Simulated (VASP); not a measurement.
# ZrB2: P into a neighbouring B vacancy

Aim: the barrier for one hop in ZrB2: P into a neighbouring B vacancy. The start is a cell from a database of measured crystal structures.

Main program and level: VASP 6.6.1; PBE; plane waves and PAW (Zr_sv, B), in the first sound run; inputs show where later runs differ.

## (1) The host crystal

It takes space group P6/mmm (No. 191, hexagonal). The conventional cell has a = 3.170 Å, b = 3.170 Å, c = 3.533 Å, α = 90.00°, β = 90.00°, γ = 120.00°. Zr has 12 B at 2.54 Å nearest. Nearest to B lie 3 B at 1.83 Å and 6 Zr at 2.54 Å. Farther neighbours are not listed.

Coordinates:

```cif
data_structure
_symmetry_space_group_name_H-M 'P 1'
_symmetry_Int_Tables_number 1
_cell_length_a 3.1700
_cell_length_b 3.1700
_cell_length_c 3.5330
_cell_angle_alpha 90.000
_cell_angle_beta 90.000
_cell_angle_gamma 120.000
_cell_volume 30.75
loop_
_atom_site_label
_atom_site_type_symbol
_atom_site_fract_x
_atom_site_fract_y
_atom_site_fract_z
_atom_site_occupancy
Zr1 Zr 0.00000 0.00000 0.00000 1
B2 B 0.66667 0.33333 0.50000 1
B3 B 0.33333 0.66667 0.50000 1
```

## (2) Relax the host

The later steps need the crystal at this functional's own lattice; a raised cutoff keeps the stress reliable while the cell changes.

File INCAR:

```
SYSTEM = ZrB2
PREC = Accurate
ENCUT = 420
EDIFF = 1E-06
NELM = 120
ISMEAR = 0
SIGMA = 0.1
LREAL = .FALSE.
ALGO = Normal
GGA = PE
NBANDS = 15
LASPH = .TRUE.
LORBIT = 11
LWAVE = .FALSE.
LCHARG = .FALSE.
KPAR = 3
IBRION = 2
NSW = 40
ISIF = 3
EDIFFG = -0.02
POTIM = 0.4
```

File POSCAR:

```
ZrB2
1.0
    3.1700000000      0.0000000000      0.0000000000
   -1.5850000000      2.7453005300      0.0000000000
    0.0000000000      0.0000000000      3.5330000000
Zr B
1 2
Direct
    0.0000000000      0.0000000000      0.0000000000
    0.6666666667      0.3333333333      0.5000000000
    0.3333333333      0.6666666667      0.5000000000
```

File KPOINTS:

```
Automatic mesh
0
Gamma
7 7 5
0 0 0
```

The projector-augmented-wave data sets are Zr_sv and B (PBE family, release 64).

The run is started by

```bash
mpirun -np 3 vasp_std
```

The program printed:

```text
[banner, memory and clock lines left out]
running    3 mpi-ranks, on    1 nodes
 distrk:  each k-point on    1 cores,    3 groups
 distr:  one band on    1 cores,    1 groups

 POSCAR found type information on POSCAR ZrB
 POSCAR found :  2 types and       3 ions
 LDA part: xc-table for (Slater+PW92), standard interpolation
 POSCAR, INCAR and KPOINTS ok, starting setup
 FFT: planning ... GRIDC
 FFT: planning ... GRID_SOFT
 FFT: planning ... GRID
 WAVECAR not read
 entering main loop
       N       E                     dE             d eps       ncg     rms          rms(c)
DAV:   1     0.852517886470E+02    0.85252E+02   -0.84942E+03   720   0.101E+03
DAV:   2    -0.239955902737E+02   -0.10925E+03   -0.10489E+03   902   0.273E+02
DAV:   3    -0.275775821671E+02   -0.35820E+01   -0.35661E+01  1161   0.425E+01
DAV:   4    -0.276290880232E+02   -0.51506E-01   -0.51490E-01   816   0.474E+00
DAV:   5    -0.276298966290E+02   -0.80861E-03   -0.80859E-03  1129   0.460E-01    0.215E+01
DAV:   6    -0.249877989324E+02    0.26421E+01   -0.62297E+00   881   0.171E+01    0.868E+00
DAV:   7    -0.249489978453E+02    0.38801E-01   -0.69336E-01  1049   0.527E+00    0.315E+00
DAV:   8    -0.249518998930E+02   -0.29020E-02   -0.96918E-02   848   0.263E+00    0.535E-01
DAV:   9    -0.249475672975E+02    0.43326E-02   -0.22594E-02   913   0.114E+00    0.196E-01
DAV:  10    -0.249472647909E+02    0.30251E-03   -0.15169E-03   834   0.357E-01    0.419E-02
DAV:  11    -0.249472748624E+02   -0.10072E-04   -0.61986E-05   990   0.758E-02    0.144E-02
DAV:  12    -0.249472727486E+02    0.21138E-05   -0.50520E-06   903   0.150E-02    0.415E-03
DAV:  13    -0.249472727447E+02    0.39254E-08   -0.36763E-07   381   0.567E-03
   1 F= -.24947273E+02 E0= -.24943613E+02  d E =-.249473E+02
 curvature:   0.00 expect dE= 0.000E+00 dE for cont linesearch  0.000E+00
 trial: gam= 0.00000 g(F)=  0.134E-49 g(S)=  0.175E-02 ort = 0.000E+00 (trialstep = 0.100E+01)
 search vector abs. value=  0.175E-02
 bond charge predicted
       N       E                     dE             d eps       ncg     rms          rms(c)
DAV:   1    -0.249543697545E+02   -0.70970E-02   -0.21949E-01   818   0.464E+00    0.106E+00
DAV:   2    -0.249480417176E+02    0.63280E-02   -0.18368E-02   804   0.141E+00    0.269E-01
DAV:   3    -0.249472590042E+02    0.78271E-03   -0.45847E-03  1102   0.492E-01    0.105E-01
DAV:   4    -0.249473726260E+02   -0.11362E-03   -0.21643E-04  1107   0.934E-02    0.551E-02
DAV:   5    -0.249474592516E+02   -0.86626E-04   -0.19557E-04  1102   0.789E-02    0.328E-02
DAV:   6    -0.249474645829E+02   -0.53313E-05   -0.65754E-06  1075   0.208E-02    0.116E-02
DAV:   7    -0.249474643713E+02    0.21159E-06   -0.14359E-06   631   0.102E-02
   2 F= -.24947464E+02 E0= -.24943780E+02  d E =-.191627E-03
 trial-energy change:   -0.000192  1 .order   -0.000210   -0.001750    0.001331
 step:   0.5594(harm=  0.5680)  dis= 0.00000  next Energy=   -24.947759 (dE=-0.486E-03)
 bond charge predicted
       N       E                     dE             d eps       ncg     rms          rms(c)
DAV:   1    -0.249491191122E+02   -0.16545E-02   -0.42787E-02   832   0.204E+00    0.467E-01
DAV:   2    -0.249478557677E+02    0.12633E-02   -0.34674E-03   797   0.615E-01    0.119E-01
DAV:   3    -0.249477045897E+02    0.15118E-03   -0.92170E-04  1109   0.220E-01    0.478E-02
DAV:   4    -0.249477328056E+02   -0.28216E-04   -0.41988E-05  1099   0.414E-02    0.242E-02
DAV:   5    -0.249477553158E+02   -0.22510E-04   -0.38337E-05  1110   0.352E-02    0.149E-02
DAV:   6    -0.249477583895E+02   -0.30737E-05   -0.11295E-06   767   0.924E-03    0.493E-03
DAV:   7    -0.249477592644E+02   -0.87493E-06   -0.41216E-07   437   0.531E-03
   3 F= -.24947759E+02 E0= -.24944086E+02  d E =-.486520E-03
 curvature:  -0.28 expect dE=-0.411E-05 dE for cont linesearch -0.138E-07
 trial: gam= 0.00299 g(F)=  0.419E-50 g(S)=  0.145E-04 ort = 0.923E-05 (trialstep = 0.912E+00)
 search vector abs. value=  0.145E-04
 reached required accuracy - stopping structural energy minimisation
```

Elapsed: 11 s, on 3 MPI ranks of AMD EPYC 7R43, shared host; peak memory 0.3 GiB.

The logs omit lines about the potential files and the build; timing stands in the text.

OUTCAR, selected parts (step 2):

```text
ion  position               nearest neighbor table
   1  0.000  0.000  0.000-   2 2.54   3 2.54   2 2.54   3 2.54   2 2.54   2 2.54   3 2.54   3 2.54
                             2 2.54   2 2.54   3 2.54   3 2.54
   2  0.667  0.333  0.500-   3 1.83   3 1.83   3 1.83   1 2.54   1 2.54   1 2.54   1 2.54   1 2.54
                             1 2.54
   3  0.333  0.667  0.500-   2 1.83   2 1.83   2 1.83   1 2.54   1 2.54   1 2.54   1 2.54   1 2.54
                             1 2.54

  LATTYP: Found a hexagonal cell.
 ALAT       =     3.1700000000
 C/A-ratio  =     1.1145110410

 Subroutine GETGRP returns: Found 24 space group operations
 (whereof 24 operations were pure point group operations)

The static configuration has the point symmetry D_6h.

 Found     24 irreducible k-points:

   k-points           NKPTS =     24   k-points in BZ     NKDIM =     24   number of bands    NBANDS=     15

   dimension x,y,z NGX =    24 NGY =   24 NGZ =   24
   dimension x,y,z NGXF=    48 NGYF=   48 NGZF=   48

   ENCUT  =  420.0 eV  30.87 Ry    5.56 a.u.   5.30  5.30  5.90*2*pi/ulx,y,z

   NELECT =      18.0000    total number of electrons

 k-points in reciprocal lattice and weights: Automatic mesh
   0.00000000  0.00000000  0.00000000       0.004
   0.14285714  0.00000000  0.00000000       0.024
   0.28571429  0.00000000  0.00000000       0.024
   0.42857143  0.00000000  0.00000000       0.024
   0.14285714  0.14285714  0.00000000       0.024
   0.28571429  0.14285714  0.00000000       0.049
   0.42857143  0.14285714  0.00000000       0.024
   0.28571429  0.28571429  0.00000000       0.024
   0.00000000  0.00000000  0.20000000       0.008
[...]
0.42857143  0.14285714  0.40000000       0.049
   0.28571429  0.28571429  0.40000000       0.049

 average (electrostatic) potential at core
       1 -72.8956       2 -22.1059       3 -22.1059

 E-fermi :  10.1708

 k-point     1 :       0.0000    0.0000    0.0000
  band No.  band energies     occupation
    ...
      5      -2.2357      2.00000
      6       7.8549      2.00000
      7       7.8549      2.00000
      8       7.9038      2.00000
      9       8.1172      2.00000
     10      13.8580      0.00000
     11      13.8580      0.00000
     12      14.6297      0.00000
     13      14.6297      0.00000
     14      15.3043      0.00000
    ...

 k-point     2 :       0.1429    0.0000    0.0000
  band No.  band energies     occupation
    ...
      5      -1.8365      2.00000
      6       6.7888      2.00000
      7       7.7217      2.00000
      8       7.8456      2.00000
      9       8.2480      2.00000
     10      13.1179      0.00000
     11      13.6210      0.00000
     12      13.8386      0.00000
     13      14.3483      0.00000
     14      16.4789      0.00000
    ...

 k-point     3 :       0.2857    0.0000    0.0000
  band No.  band energies     occupation
    ...
      5      -0.7506      2.00000
      6       4.7887      2.00000
      7       7.0541      2.00000
      8       7.6782      2.00000
      9       8.4160      2.00000
     10      12.8140      0.00000
     11      13.1486      0.00000
     12      13.8037      0.00000
     13      14.1288      0.00000
     14      16.7480      0.00000
    ...

  Total       -0.0141263     -0.0141263      0.0269258      0.0000000      0.0000000     -0.0000000
  in kB       -0.7327511     -0.7327511      1.3966848      0.0000000      0.0000000     -0.0000000
  external PRESSURE =      -0.0229391 kB  Pullay stress =       0.0000000 kB

  energy-cutoff  :      420.00
  volume of cell :       30.89
      direct lattice vectors                 reciprocal lattice vectors
     3.174564146  0.000000000  0.000000000     0.315003873  0.181867571 -0.000000000
    -1.587282073  2.749253197  0.000000000     0.000000000  0.363735141 -0.000000000
     0.000000000  0.000000000  3.539014671    -0.000000000 -0.000000000  0.282564525

 POSITION                                       TOTAL-FORCE (eV/Angst)
 -----------------------------------------------------------------------------------
     -1.58728      2.74925      0.00000         0.000000     -0.000000      0.000000
      1.58728      0.91642      1.76951         0.000000      0.000000      0.000000
     -0.00000      1.83284      1.76951        -0.000000      0.000000     -0.000000
 -----------------------------------------------------------------------------------
    total drift:                               -0.000000      0.000000      0.000000

  FREE ENERGIE OF THE ION-ELECTRON SYSTEM (eV)
  ---------------------------------------------------
  free  energy   TOTEN  =       -24.9477592644 eV

  energy  without entropy=      -24.9404125555  energy(sigma->0) =      -24.94408591

 reached required accuracy - stopping structural energy minimisation

 total charge
# of ion       s       p       d       tot
------------------------------------------
    1        2.167   6.029   1.765   9.961
    2        0.664   1.235   0.000   1.899
    3        0.664   1.235   0.000   1.899
--------------------------------------------------
tot          3.495   8.499   1.765  13.760

[... 3 further parts left out ...]
```

The k-mesh is coarse for a metal. The run keeps the 24 symmetry operations of its start, so it cannot find a distortion of lower symmetry.

Relaxation path:

| step | energy less that of the first step (eV) | largest force (eV/Å) | pressure (GPa) | volume (Å³) |
| --- | --- | --- | --- | --- |
| 1 | 0.0000 | 0.0000 | 1.11 | 30.75 |
| 2 | -0.0002 | 0.0000 | -0.85 | 31.00 |
| 3 | -0.0005 | 0.0000 | 0.00 | 30.89 |

```csv
"conventional cell, symmetrised",before,after,change
a (Å),3.170,3.175,+0.1 %
b (Å),3.170,3.175,+0.1 %
c (Å),3.533,3.539,+0.2 %
volume (Å³/atom),10.25,10.30,+0.5 %
```

Final coordinates:

```xyz
3
Lattice="3.1746 0.0000 0.0000 -1.5873 2.7493 0.0000 0.0000 0.0000 3.5390" Properties=species:S:1:pos:R:3 pbc="T T T"
Zr    0.0000    0.0000    0.0000
B     1.5873    0.9164    1.7695
B     0.0000    1.8328    1.7695
```

Numbers from this step:

- electronic cycles: 27
- electrons: 18
- free energy (TOTEN): -24.95 eV
- energy at zero smearing: -24.94 eV
- Fermi energy: 10.17 eV
- metallic: yes

The run ended after 3 ionic steps, 0.000 eV below its first step, once forces and stress met EDIFFG = -0.02.

[end of part 1 of 5]

[Lines on the potential files, build, host, timing and source positions are cut from VASP's logs without a mark.]

[Logs are printed without paths, hosts, clocks, repeated set-up lines and the standing remarks that a program may print on its own settings, such as how far it seeks lower states.]

[Hosts, paths, dates, database ids (printed as entryN), source tags and the programs' standing remarks are cut or masked in the printed files.]

[Runs that stopped without an error message from VASP are left out.]
